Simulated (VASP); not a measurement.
# YAl3Ag (Imm2) in VASP: single point with PBEsol

Aim: the single point of YAl3Ag with PBEsol.

Program: VASP 6.6.1. These are calculated values, not measurements. Logs are shortened: lines on timing, memory, paths and dates and some standing lists are left out, and cuts for length are marked.

### 1 The crystal as given

It takes space group Imm2 (No. 44, orthorhombic). The conventional cell has a = 4.186 Å, b = 4.204 Å, c = 11.325 Å, α = 90.00°, β = 90.00°, γ = 90.00°. Y (site symmetry mm2) has 12 Al at 3.22 to 3.53 Å and 4 Ag at 3.52 to 3.53 Å as nearest neighbours. Al (site symmetry mm2) is surrounded by 4 Al at 2.63 Å and 4 Ag at 2.97 Å. Al (site symmetry mm2) is surrounded by 3 Al at 2.49 to 2.63 Å and 2 Ag at 2.63 Å. Al (site symmetry mm2) is surrounded by 3 Al at 2.49 to 2.63 Å and 2 Ag at 2.63 Å. Ag (site symmetry mm2) is surrounded by 8 Al at 2.63 to 2.97 Å.

The cell comes from a database or a generator and needn't be the stable form of this composition.

### 2 Single point, PBEsol

INCAR reads:

```
SYSTEM = YAl3Ag
ALGO = Normal ; EDIFF = 1E-6
ENCUT = 520 ; GGA = PS
ISIF = 2 ; ISMEAR = 0
LASPH = .True. ; LCHARG = .True.
LELF = .True. ; LREAL = .False.
LVHAR = .True. ; LWAVE = .False.
NBANDS = 24 ; NELM = 60
PREC = Accurate ; SIGMA = 0.1
```

KPOINTS reads:

```
k-points
0
Gamma
  6 6 6
  0 0 0
```

POSCAR reads:

```
YAl3Ag
1.0
   -2.0929465000      2.1018670000      5.6625820000
    2.0929465000     -2.1018670000      5.6625820000
    2.0929465000      2.1018670000     -5.6625820000
Y Al Ag
1 3 1
Direct
    0.0001390000      0.0001390000      0.0000000000
    0.2498515000      0.7498515000      0.5000000000
    0.6096630000      0.6096630000      0.0000000000
    0.3901410000      0.3901410000      0.0000000000
    0.7502030000      0.2502030000      0.5000000000
```

Potentials or basis: VASP PAW PBE potentials, release 64 (Y_sv, Al, Ag).

Launch:

```console
cat potpaw_PBE.64/Y_sv/POTCAR potpaw_PBE.64/Al/POTCAR potpaw_PBE.64/Ag/POTCAR > POTCAR
mpirun -np 1 vasp_std > vasp.out
```

OUTCAR:

```text
SYSTEM = YAl3Ag
   EDIFF = 1E-6
   ENCUT = 520
   GGA = PS
   ISIF = 2
   ISMEAR = 0
   LASPH = .True.
   LREAL = .False.
   NELM = 60
   PREC = Accurate

 ion  position               nearest neighbor table
   1  0.000  0.000  0.000-   3 3.22   3 3.22   3 3.22   3 3.22   4 3.22   4 3.22   4 3.22   4 3.22
                             2 3.52   2 3.52   5 3.52   5 3.52   5 3.53   5 3.53   2 3.53   2 3.53
   2  0.250  0.750  0.500-   4 2.63   4 2.63   3 2.63   3 2.63   5 2.97   5 2.97   5 2.97   5 2.97
                             1 3.52   1 3.52   1 3.53   1 3.53
   3  0.610  0.610  0.000-   4 2.49   5 2.63   5 2.63   2 2.63   2 2.63   1 3.22   1 3.22   1 3.22
                             1 3.22
   4  0.390  0.390  0.000-   3 2.49   2 2.63   2 2.63   5 2.63   5 2.63   1 3.22   1 3.22   1 3.22
                             1 3.22
   5  0.750  0.250  0.500-   3 2.63   3 2.63   4 2.63   4 2.63   2 2.97   2 2.97   2 2.97   2 2.97
                             1 3.52   1 3.52   1 3.53   1 3.53

  LATTYP: Found a body centered orthorhombic cell.
 ALAT       =     4.1858930000
 B/A-ratio  =     1.0042621730
 C/A-ratio  =     2.7055550632

  Lattice vectors:

 A1 = (  -2.0929465000,   2.1018670000,   5.6625820000)
 A2 = (   2.0929465000,  -2.1018670000,   5.6625820000)
 A3 = (   2.0929465000,   2.1018670000,  -5.6625820000)

Analysis of symmetry for initial positions (statically):
=====================================================================
 Subroutine PRICEL returns:
 Original cell was already a primitive cell.

 Routine SETGRP: Setting up the symmetry group for a
 body centered orthorhombic supercell.

 Subroutine GETGRP returns: Found  4 space group operations
 (whereof  4 operations were pure point group operations)
 out of a pool of  8 trial point group operations.

The static configuration has the point symmetry C_2v.

Analysis of symmetry for dynamics (positions and initial velocities):
=====================================================================
 Subroutine PRICEL returns:
 Original cell was already a primitive cell.

 Routine SETGRP: Setting up the symmetry group for a
 body centered orthorhombic supercell.

 Subroutine GETGRP returns: Found  4 space group operations
 (whereof  4 operations were pure point group operations)
 out of a pool of  8 trial point group operations.

The dynamic configuration has the point symmetry C_2v.

 Subroutine INISYM returns: Found  4 space group operations
 (whereof  4 operations are pure point group operations),
 and found     1 'primitive' translations

----------------------------------------------------------------------------------------

                                     Primitive cell

  volume of cell :      99.6409

  direct lattice vectors                    reciprocal lattice vectors
    -2.092946500  2.101867000  5.662582000     0.000000000  0.237883748  0.088298942
     2.092946500 -2.101867000  5.662582000     0.238897650  0.000000000  0.088298942
     2.092946500  2.101867000 -5.662582000     0.238897650  0.237883748  0.000000000

  length of vectors
     6.392425584  6.392425584  6.392425584     0.253742745  0.254693522  0.337136122

  position of ions in fractional coordinates (direct lattice)
     0.000139000  0.000139000  0.000000000
     0.249851500  0.749851500  0.500000000
     0.609663000  0.609663000  0.000000000
     0.390141000  0.390141000  0.000000000
     0.750203000  0.250203000  0.500000000

  ion indices of the primitive-cell ions
   primitive index   ion index
                 1           1
                 2           2
                 3           3
                 4           4
                 5           5

----------------------------------------------------------------------------------------

 KPOINTS: k-points

Automatic generation of k-mesh.
 Grid dimensions read from file:
 generate k-points for:    6    6    6

 Generating k-lattice:

  Cartesian coordinates                     Fractional coordinates (reciprocal lattice)
     0.000000000  0.039647291  0.014716490     0.166666667  0.000000000 -0.000000000
     0.039816275  0.000000000  0.014716490     0.000000000  0.166666667 -0.000000000
     0.039816275  0.039647291  0.000000000     0.000000000  0.000000000  0.166666667

  Length of vectors
     0.042290458  0.042448920  0.056189354

  Shift w.r.t. Gamma in fractional coordinates (k-lattice)
     0.000000000  0.000000000  0.000000000

 Subroutine IBZKPT returns following result:
 ===========================================

 Found     46 irreducible k-points:

 Following reciprocal coordinates:
            Coordinates               Weight
  0.000000  0.000000  0.000000      1.000000
  0.166667  0.000000 -0.000000      4.000000
  0.333333 -0.000000  0.000000      4.000000
  0.500000  0.000000 -0.000000      2.000000
  0.000000  0.166667  0.000000      4.000000
  0.166667  0.166667 -0.000000      8.000000
[... 16 lines left out ...]
 -0.166667  0.166667  0.166667      2.000000
  0.166667  0.333333  0.166667      4.000000
 [... further k-points ...]
   k-points           NKPTS =     46   k-points in BZ     NKDIM =     46   number of bands    NBANDS=     24
   number of dos      NEDOS =    301   number of ions     NIONS =      5
   total plane-waves  NPLWV = 110592
   dimension x,y,z NGX =    48 NGY =   48 NGZ =   48
   dimension x,y,z NGXF=    96 NGYF=   96 NGZF=   96
   ions per type =               1   3   1
   NGX,Y,Z   is equivalent  to a cutoff of  12.48, 12.48, 12.48 a.u.
   NGXF,Y,Z  is equivalent  to a cutoff of  24.97, 24.97, 24.97 a.u.
 SYSTEM =  YAl3Ag
   PREC   = accura    normal or accurate (medium, high low for compatibility)
   ISTART =      0    job   : 0-new  1-cont  2-samecut
   ICHARG =      2    charge: 1-file 2-atom 10-const
   ISPIN  =      1    spin polarized calculation?
   LNONCOLLINEAR =      F non collinear calculations
   LSORBIT =      F    spin-orbit coupling
   LASPH  =      T    aspherical Exc in radial PAW
   ENCUT  =  520.0 eV  38.22 Ry    6.18 a.u.  11.89 11.89 11.89*2*pi/ulx,y,z
   NELM   =     60;   NELMIN=  2; NELMDL= -5     # of ELM steps
   EDIFF  = 0.1E-05   stopping-criterion for ELM
   LREAL  =      F    real-space projection
   EDIFFG = 0.1E-04   stopping-criterion for IOM
   NSW    =      0    number of steps for IOM
   IBRION =     -1    ionic relax: 0-MD 1-quasi-New 2-CG
   NFREE  =      0    steps in history (QN), initial steepest desc. (CG)
   ISIF   =      2    stress and relaxation
   ISYM   =      2    0-nonsym 1-usesym 2-fastsym
   POTIM  = 0.5000    time-step for ionic-motion
   TEBEG  =    0.0;   TEEND  =   0.0 temperature during run
   PSTRESS=    0.0 pullay stress
   NELECT =      31.0000    total number of electrons
   NUPDOWN=      -1.0000    fix difference up-down
   EMIN   =  10.00;   EMAX   =-10.00  energy-range for DOS
   EFERMI =   0.00;   METHOD = LEGACY
   ISMEAR =     0;   SIGMA  =   0.10  broadening in eV -4-tet -1-fermi 0-gaus
   EFERMI_NEDOS =   21; number of points for ismear=-14 and -15
   IALGO  =     38    algorithm
   IMIX   =      4    mixing-type and parameters
     AMIX     =   0.40;   BMIX     =  1.00
     AMIX_MAG =   1.60;   BMIX_MAG =  1.00
  volume/ion in A,a.u.               =      19.93       134.48
  Fermi-wavevector in a.u.,A,eV,Ry     =   1.109301  2.096275 16.742635  1.230549
  Thomas-Fermi vector in A             =   2.245839
   LORBIT       =      0    0 simple, 1 ext, 2 COOP (PROOUT), +10 PAW based schemes
   GGA     = PS    functional components
   LHFCALC =     F    Hartree Fock is set to
   AEXX    =    0.0000 exact exchange contribution
   IVDW    =     0    specifies the selected vdW correction
   LEPSILON=     F    determine dielectric tensor
   LRPA    =     F    only Hartree local field effects (RPA)
 non-spin polarized calculation
 Gauss-broadening in eV      SIGMA  =   0.10
  energy-cutoff  :      520.00
  volume of cell :       99.64
 maximum number of plane-waves:      2702
   NGX = 23   NGY = 23   NGZ = 23

 number of electron      31.0000002 magnetization

 Free energy of the ion-electron system (eV)
  ---------------------------------------------------
  ext. energy  EPLUGINS =         0.00000000
  ---------------------------------------------------
  free energy    TOTEN  =       -24.20804090 eV

  energy without entropy =      -24.20117835  energy(sigma->0) =      -24.20460963

 E-fermi :   6.1352     XC(G=0): -10.3687

 val. band max:        6.0442424188   @ k =   0.1667  -0.1667   0.1667
 cond. band min:       6.1354211836   @ k =   0.5000  -0.3333   0.3333
 fundamental gap:      0.0911787649
 Fermi energy:         6.1352055404

 k-point     1 :       0.0000    0.0000    0.0000
  band No.  band energies     occupation
      1     -36.5123      2.00000
      2     -16.5752      2.00000
      3     -16.4699      2.00000
      4     -16.4665      2.00000
      5      -2.9592      2.00000
      6       0.1085      2.00000
[... 16 lines left out ...]
     23       9.9341      0.00000
     24      10.7542      0.00000

 k-point     2 :       0.1667    0.0000   -0.0000
  band No.  band energies     occupation
      1     -36.5116      2.00000
      2     -16.5735      2.00000
      3     -16.4884      2.00000
      4     -16.4647      2.00000
      5      -2.6861      2.00000
      6       0.0229      2.00000
[... 16 lines left out ...]
     23      10.4849      0.00000
     24      11.4474      0.00000

 k-point     3 :       0.3333   -0.0000    0.0000
  band No.  band energies     occupation
      1     -36.5102      2.00000
      2     -16.5699      2.00000
      3     -16.5252      2.00000
      4     -16.4611      2.00000
      5      -1.9271      2.00000
      6      -0.1826      2.00000
[... 16 lines left out ...]
     23      10.9853      0.00000
     24      11.4970      0.00000
[... 514 lines left out ...]
 k-point    23 :      -0.1667    0.1667    0.1667
  band No.  band energies     occupation
      1     -36.5101      2.00000
      2     -16.5693      2.00000
      3     -16.5241      2.00000
      4     -16.4641      2.00000
      5      -2.0200      2.00000
      6      -0.0429      2.00000
[... 16 lines left out ...]
     23      10.7711      0.00000
     24      11.4131      0.00000

 k-point    24 :       0.1667    0.3333    0.1667
  band No.  band energies     occupation
      1     -36.5073      2.00000
      2     -16.5622      2.00000
      3     -16.5341      2.00000
      4     -16.5140      2.00000
      5      -0.7718      2.00000
      6      -0.2895      2.00000
[... 16 lines left out ...]
     23      11.1680      0.00000
     24      11.5896      0.00000

 [... further k-points ...]
[... 5 lines left out ...]
  --------------------------------------------------------------------------------------
  -------------------------------------------------------------------------------------
  Total       -1.7224109     -1.9833484     -1.9187842      0.0000000      0.0000000      0.0000000
  in kB      -27.6955179    -31.8912637    -30.8531039      0.0000000      0.0000000      0.0000000
  external PRESSURE =     -30.1466285 kB  Pullay stress =       0.0000000 kB

 VOLUME and BASIS-vectors are now :
 -----------------------------------------------------------------------------
  energy-cutoff  :      520.00
  volume of cell :       99.64
      direct lattice vectors                 reciprocal lattice vectors
    -2.092946500  2.101867000  5.662582000     0.000000000  0.237883748  0.088298942
     2.092946500 -2.101867000  5.662582000     0.238897650  0.000000000  0.088298942
     2.092946500  2.101867000 -5.662582000     0.238897650  0.237883748  0.000000000

 POSITION                                       TOTAL-FORCE (eV/Angst)
 -----------------------------------------------------------------------------------
      0.00000      0.00000      0.00157         0.000000     -0.000000     -0.003956
      2.09295      0.00000      2.82961         0.000000     -0.000000     -0.019635
      0.00000      0.00000      6.90453         0.000000      0.000000      0.130988
      0.00000      0.00000      4.41841        -0.000000     -0.000000     -0.113210
      0.00000      2.10187      2.83359        -0.000000     -0.000000      0.005813
 -----------------------------------------------------------------------------------
    total drift:                                0.000000     -0.000000     -0.000077

  FREE ENERGIE OF THE ION-ELECTRON SYSTEM (eV)
  ---------------------------------------------------
  free  energy   TOTEN  =       -24.2080409023 eV

  energy  without entropy=      -24.2011783518  energy(sigma->0) =      -24.20460963
```

Run time: 68 s. Hardware: 1 thread of Intel Xeon 6975P-C (Granite Rapids), shared host; peak memory 0.41 GiB.

What came out:

| Property | Result |
| --- | --- |
| Free energy | -24.2080 eV |
| Pressure | -3.0 GPa |
| Largest force | 0.131 eV/Å |
| Band gap on the k mesh | none (metal or under the smearing width) |

Forces on the atoms (eV/Å):
```
Y    0.000  0.000 -0.004
Al   0.000  0.000 -0.020
Al   0.000  0.000  0.131
Al   0.000  0.000 -0.113
Ag   0.000  0.000  0.006
```

Stress tensor (GPa, compression positive):
```
-2.77  0.00  0.00
 0.00 -3.19  0.00
 0.00  0.00 -3.09
```

Caveat: the PAW data sets were made with another functional, which shifts forces and pressure a little.
